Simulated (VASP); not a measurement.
# MnI2 (P-3m1) in VASP: single point with PBEsol+U

Aim: the single point of MnI2 with PBEsol+U.

All numbers are computed with VASP 6.6.1; they aren't measurements. Logs are shortened: lines on timing, memory, paths and dates and some standing lists are left out, and cuts for length are marked.

## (1) The cell of the first run

It takes space group P-3m1 (No. 164, trigonal). The conventional cell has a = 4.160 Å, b = 4.160 Å, c = 6.820 Å, α = 90.00°, β = 90.00°, γ = 120.00°. Within 3.9 Å of Mn (site symmetry -3m) lie 6 I at 2.95 Å. I (site symmetry 3m) has 3 Mn at 2.95 Å within 3.9 Å.

## (2) Single point, PBEsol+U, collinear spin, ferromagnetic start

Input file INCAR:

```
SYSTEM = MnI2
PREC = Accurate
ENCUT = 520
EDIFF = 1E-6
ISMEAR = -1
SIGMA = 0.05
LREAL = .False.
LASPH = .True.
NELM = 150
ALGO = Normal
ISIF = 2
LWAVE = .False.
LCHARG = .True.
ISPIN = 2
MAGMOM = 5.12 0.04 0.04
LORBIT = 11
LMAXMIX = 4
LDAU = .True.
LDAUTYPE = 2
LDAUL = 2 -1
LDAUU = 4 0
LDAUJ = 0 0
LDAUPRINT = 1
GGA = PS
LELF = .True.
LVHAR = .True.
NBANDS = 24
```

Input file KPOINTS:

```
regular mesh
0
Gamma
  8 8 4
  0 0 0
```

Input file POSCAR:

```
MnI2
1.0
    4.1600000000      0.0000000000      0.0000000000
   -2.0800000000      3.6026656797      0.0000000000
    0.0000000000      0.0000000000      6.8200000000
Mn I
1 2
Direct
    0.0000000000      0.0000000000      0.0000000000
    0.3333333333      0.6666666667      0.2500000000
    0.6666666667      0.3333333333      0.7500000000
```

Potentials or basis: VASP PAW PBE potentials, release 64 (Mn_pv, I).

Command:

```console
> cat potpaw_PBE.64/Mn_pv/POTCAR potpaw_PBE.64/I/POTCAR > POTCAR
> mpirun -np 1 vasp_std > vasp.out
```

OUTCAR:

```text
SYSTEM = MnI2
   PREC = Accurate
   ENCUT = 520
   EDIFF = 1E-6
   ISMEAR = -1
   LREAL = .False.
   LASPH = .True.
   NELM = 150
   ISIF = 2
   ISPIN = 2
   LORBIT = 11
   GGA = PS

 ion  position               nearest neighbor table
   1  0.000  0.000  0.000-   2 2.95   3 2.95   2 2.95   3 2.95   3 2.95   2 2.95
   2  0.333  0.667  0.250-   1 2.95   1 2.95   1 2.95
   3  0.667  0.333  0.750-   1 2.95   1 2.95   1 2.95

  LATTYP: Found a hexagonal cell.
 ALAT       =     4.1600000000
 C/A-ratio  =     1.6394230769

  Lattice vectors:

 A1 = (   4.1600000000,   0.0000000000,   0.0000000000)
 A2 = (  -2.0800000000,   3.6026656797,   0.0000000000)
 A3 = (   0.0000000000,   0.0000000000,   6.8200000000)

Analysis of symmetry for initial positions (statically):
=====================================================================
 Subroutine PRICEL returns:
 Original cell was already a primitive cell.

 Routine SETGRP: Setting up the symmetry group for a
 hexagonal supercell.

 Subroutine GETGRP returns: Found 12 space group operations
 (whereof 12 operations were pure point group operations)
 out of a pool of 24 trial point group operations.

The static configuration has the point symmetry D_3d.

Analysis of symmetry for dynamics (positions and initial velocities):
=====================================================================
 Subroutine PRICEL returns:
 Original cell was already a primitive cell.

 Routine SETGRP: Setting up the symmetry group for a
 hexagonal supercell.

 Subroutine GETGRP returns: Found 12 space group operations
 (whereof 12 operations were pure point group operations)
 out of a pool of 24 trial point group operations.

The dynamic configuration has the point symmetry D_3d.

Analysis of structural, dynamic, and magnetic symmetry:
=====================================================================
[... 177 lines left out ...]
  o =  0.0105  v =  0.0000  0.0000  0.0000  0.0000  0.0000 -0.0000 -0.5741  0.0000 -0.0000 -0.8188      0.0000  0.0000  0.0000  0.0000  0.0000  0.0000  0.0000  0.0000  0.0000  0.0000
  o =  0.0105  v =  0.0000  0.0000  0.0000  0.0000  0.0000  0.8188 -0.0000  0.0000  0.5741 -0.0000      0.0000  0.0000  0.0000  0.0000  0.0000  0.0000  0.0000  0.0000  0.0000  0.0000
  o =  0.0707  v =  0.0000  0.0000  0.0000  0.0000  0.0000  0.0000 -0.8188 -0.0000 -0.0000  0.5741      0.0000  0.0000  0.0000  0.0000  0.0000  0.0000  0.0000  0.0000  0.0000  0.0000
  o =  0.0707  v =  0.0000  0.0000  0.0000  0.0000  0.0000 -0.5741 -0.0000  0.0000  0.8188  0.0000      0.0000  0.0000  0.0000  0.0000  0.0000  0.0000  0.0000  0.0000  0.0000  0.0000
  o =  0.9330  v =  0.0000 -0.5568 -0.0000 -0.0000 -0.8306  0.0000  0.0000  0.0000  0.0000  0.0000      0.0000  0.0000  0.0000  0.0000  0.0000  0.0000  0.0000  0.0000  0.0000  0.0000
  o =  0.9330  v = -0.8306  0.0000  0.0000 -0.5568  0.0000  0.0000  0.0000  0.0000  0.0000  0.0000      0.0000  0.0000  0.0000  0.0000  0.0000  0.0000  0.0000  0.0000  0.0000  0.0000
  o =  0.9336  v =  0.0000 -0.0000  1.0000  0.0000 -0.0000  0.0000  0.0000  0.0000  0.0000  0.0000      0.0000  0.0000  0.0000  0.0000  0.0000  0.0000  0.0000  0.0000  0.0000  0.0000
  o =  0.9528  v =  0.0000  0.8306  0.0000  0.0000 -0.5568  0.0000  0.0000  0.0000  0.0000  0.0000      0.0000  0.0000  0.0000  0.0000  0.0000  0.0000  0.0000  0.0000  0.0000  0.0000
  o =  0.9528  v = -0.5568  0.0000 -0.0000  0.8306  0.0000  0.0000  0.0000  0.0000  0.0000  0.0000      0.0000  0.0000  0.0000  0.0000  0.0000  0.0000  0.0000  0.0000  0.0000  0.0000

 number of electron      27.0000005 magnetization       5.0001566

 Free energy of the ion-electron system (eV)
  ---------------------------------------------------
  ext. energy  EPLUGINS =         0.00000000
  ---------------------------------------------------
  free energy    TOTEN  =       -13.13720758 eV

  energy without entropy =      -13.13720758  energy(sigma->0) =      -13.13720758

 E-fermi :   4.1879     XC(G=0):  -8.7608

 val. band max:        3.1068210891   @ k =   0.0000   0.0000   0.5000
 cond. band min:       5.5921146637   @ k =   0.5000   0.0000   0.0000
 fundamental gap:      2.4852935747
 Fermi energy:         4.1878821070

 spin component 1

 k-point     1 :       0.0000    0.0000    0.0000
  band No.  band energies     occupation
      1     -47.0032      1.00000
      2     -47.0032      1.00000
      3     -46.9964      1.00000
      4      -9.4147      1.00000
      5      -8.6777      1.00000
      6      -1.6929      1.00000
[... 1289 lines left out ...]
     23      12.3826      0.00000
     24      13.2049      0.00000

 [... further k-points ...]
[... 5 lines left out ...]
  --------------------------------------------------------------------------------------
  -------------------------------------------------------------------------------------
  Total       -0.7436546     -0.7436546     -0.7640301      0.0000000      0.0000000      0.0000000
  in kB      -11.6568229    -11.6568229    -11.9762096      0.0000000      0.0000000      0.0000000
  external PRESSURE =     -11.7632852 kB  Pullay stress =       0.0000000 kB

 VOLUME and BASIS-vectors are now :
 -----------------------------------------------------------------------------
  energy-cutoff  :      520.00
  volume of cell :      102.21
      direct lattice vectors                 reciprocal lattice vectors
     4.160000000  0.000000000  0.000000000     0.240384615  0.138786122  0.000000000
    -2.080000000  3.602665680  0.000000000     0.000000000  0.277572245  0.000000000
     0.000000000  0.000000000  6.820000000     0.000000000  0.000000000  0.146627566

 POSITION                                       TOTAL-FORCE (eV/Angst)
 -----------------------------------------------------------------------------------
      0.00000      0.00000      0.00000         0.000000      0.000000      0.000000
     -0.00000      2.40178      1.70500        -0.000000      0.000000     -0.314206
      2.08000      1.20089      5.11500         0.000000      0.000000      0.314206
 -----------------------------------------------------------------------------------
    total drift:                               -0.000000     -0.000000      0.000000

  FREE ENERGIE OF THE ION-ELECTRON SYSTEM (eV)
  ---------------------------------------------------
  free  energy   TOTEN  =       -13.1372075757 eV

  energy  without entropy=      -13.1372075757  energy(sigma->0) =      -13.13720758

 total charge

# of ion       s       p       d       tot
------------------------------------------
    1        0.212   6.140   4.863  11.215
    2        1.508   2.779   0.016   4.303
    3        1.508   2.779   0.016   4.303
--------------------------------------------------
tot          3.228  11.698   4.894  19.820

 magnetization (x)

# of ion       s       p       d       tot
------------------------------------------
    1        0.040   0.029   4.523   4.592
    2        0.006   0.031   0.003   0.039
    3        0.006   0.031   0.003   0.039
--------------------------------------------------
tot          0.052   0.091   4.528   4.671
```

stdout:

```text
POSCAR found type information on POSCAR MnI
 POSCAR found :  2 types and       3 ions
 scaLAPACK will be used
 -----------------------------------------------------------------------------
|                                                                             |
|                                                                             |
|     You enforced a specific xc type in the INCAR file but a different       |
|     I HOPE YOU KNOW WHAT YOU ARE DOING!                                     |
|                                                                             |
 -----------------------------------------------------------------------------

 LDA part: xc-table for (Slater+PW92), standard interpolation
 POSCAR, INCAR and KPOINTS ok, starting setup
 FFT: planning ... GRIDC
 FFT: planning ... GRID_SOFT
 FFT: planning ... GRID
 WAVECAR not read
 entering main loop
```

Run time: 90 s. Hardware: 1 thread of Intel Xeon Platinum 8488C (Sapphire Rapids), shared host; peak memory 0.34 GiB.

What came out:

```yaml
Free_energy: -13.1372 eV
Pressure: -1.2 GPa
Largest_force: 0.314 eV/Å
Band_gap_on_the_k_mesh: 2.49 eV (least direct gap 2.65 eV)
Net_moment: 5.00 μB per cell
Site_moments: Mn +4.59; I +0.04 μB
Valence_electrons_inside_the_program's_atomic_spheres: Mn 11.21; I 4.30
```

Forces on the atoms (eV/Å):
```
Mn   0.000  0.000  0.000
I    0.000  0.000 -0.314
I    0.000  0.000  0.314
```

Eigenvalues of the final occupation matrices:
```
    site  spin  trace               eigenvalues
site 1 d     1   4.71  0.93 0.93 0.93 0.95 0.95
site 1 d     2   0.17  0.01 0.01 0.01 0.07 0.07
```

Caveat: the PAW data sets were made with another functional, which shifts forces and pressure a little; spin-orbit coupling is left out, which moves the levels of the heavy elements; this functional lacks dispersion, which binds layers or chains, so the pressure and a relaxed spacing across them are unreliable.
